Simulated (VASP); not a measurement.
CdGeAs2 (chalcopyrite): the band gap from VASP (plane waves, PAW) at several levels of theory. Gaps are without spin-orbit coupling. Each level names its cell: its own relaxed one, PBE's, or the starting one. A gap is the smallest over the k-mesh and a band path; hybrids may have named points in place of the path, and GW has the mesh alone.

```
level              band gap (eV)  error against measurement (eV)
-----------------  -------------  ------------------------------
LDA (own cell)              0.06                           -0.51
PBEsol (own cell)           0.06                           -0.51
```

Measured: 0.57 eV (as given by Sergey N. Rashkeev et al., Physical review. B, Condensed matter (1999), arXiv:cond-mat/9809378).

In both runs the conduction band minimum is at Γ and the valence band maximum slightly off it, while the direct gap at Γ is 0.22 eV. This points to an inverted band order at Γ: the s-like conduction state has dropped below the top of the As p states. The small gaps are then not narrowed versions of the measured one, and the errors understate how far the s-like state is too low.

The cell of the LDA (own cell) run:

CdAs2Ge is modelled in the tetragonal space group I-42d (No. 122), the chalcopyrite structure, Pearson symbol tI16. Lattice parameters: a = b = 5.886 Å, c = 11.192 Å, α = β = γ = 90.00°. Cd on 4a sees 4 As at 2.595 Å (tetrahedral). Ge on 4b is surrounded by 4 As at 2.426 Å (tetrahedral). As on 8d is surrounded by 2 Ge at 2.426 Å and 2 Cd at 2.595 Å (tetrahedral). (Neighbours: up to the widest gap in distance over summed covalent radii, below 1.35, at either atom; cation-cation and far metal-metal contacts left out.)
(The calculation used a cell of 8 atoms; values per cell refer to that cell.)

Only levels that ran to the end are used. Left out are those held back, those with too coarse a band path, GW runs whose mesh misses a band edge, hybrids' fits of cells that aren't cubic and levels without matching references; a question may draw on a part of the rest.

The compound is CdGeAs2 in the chalcopyrite structure.
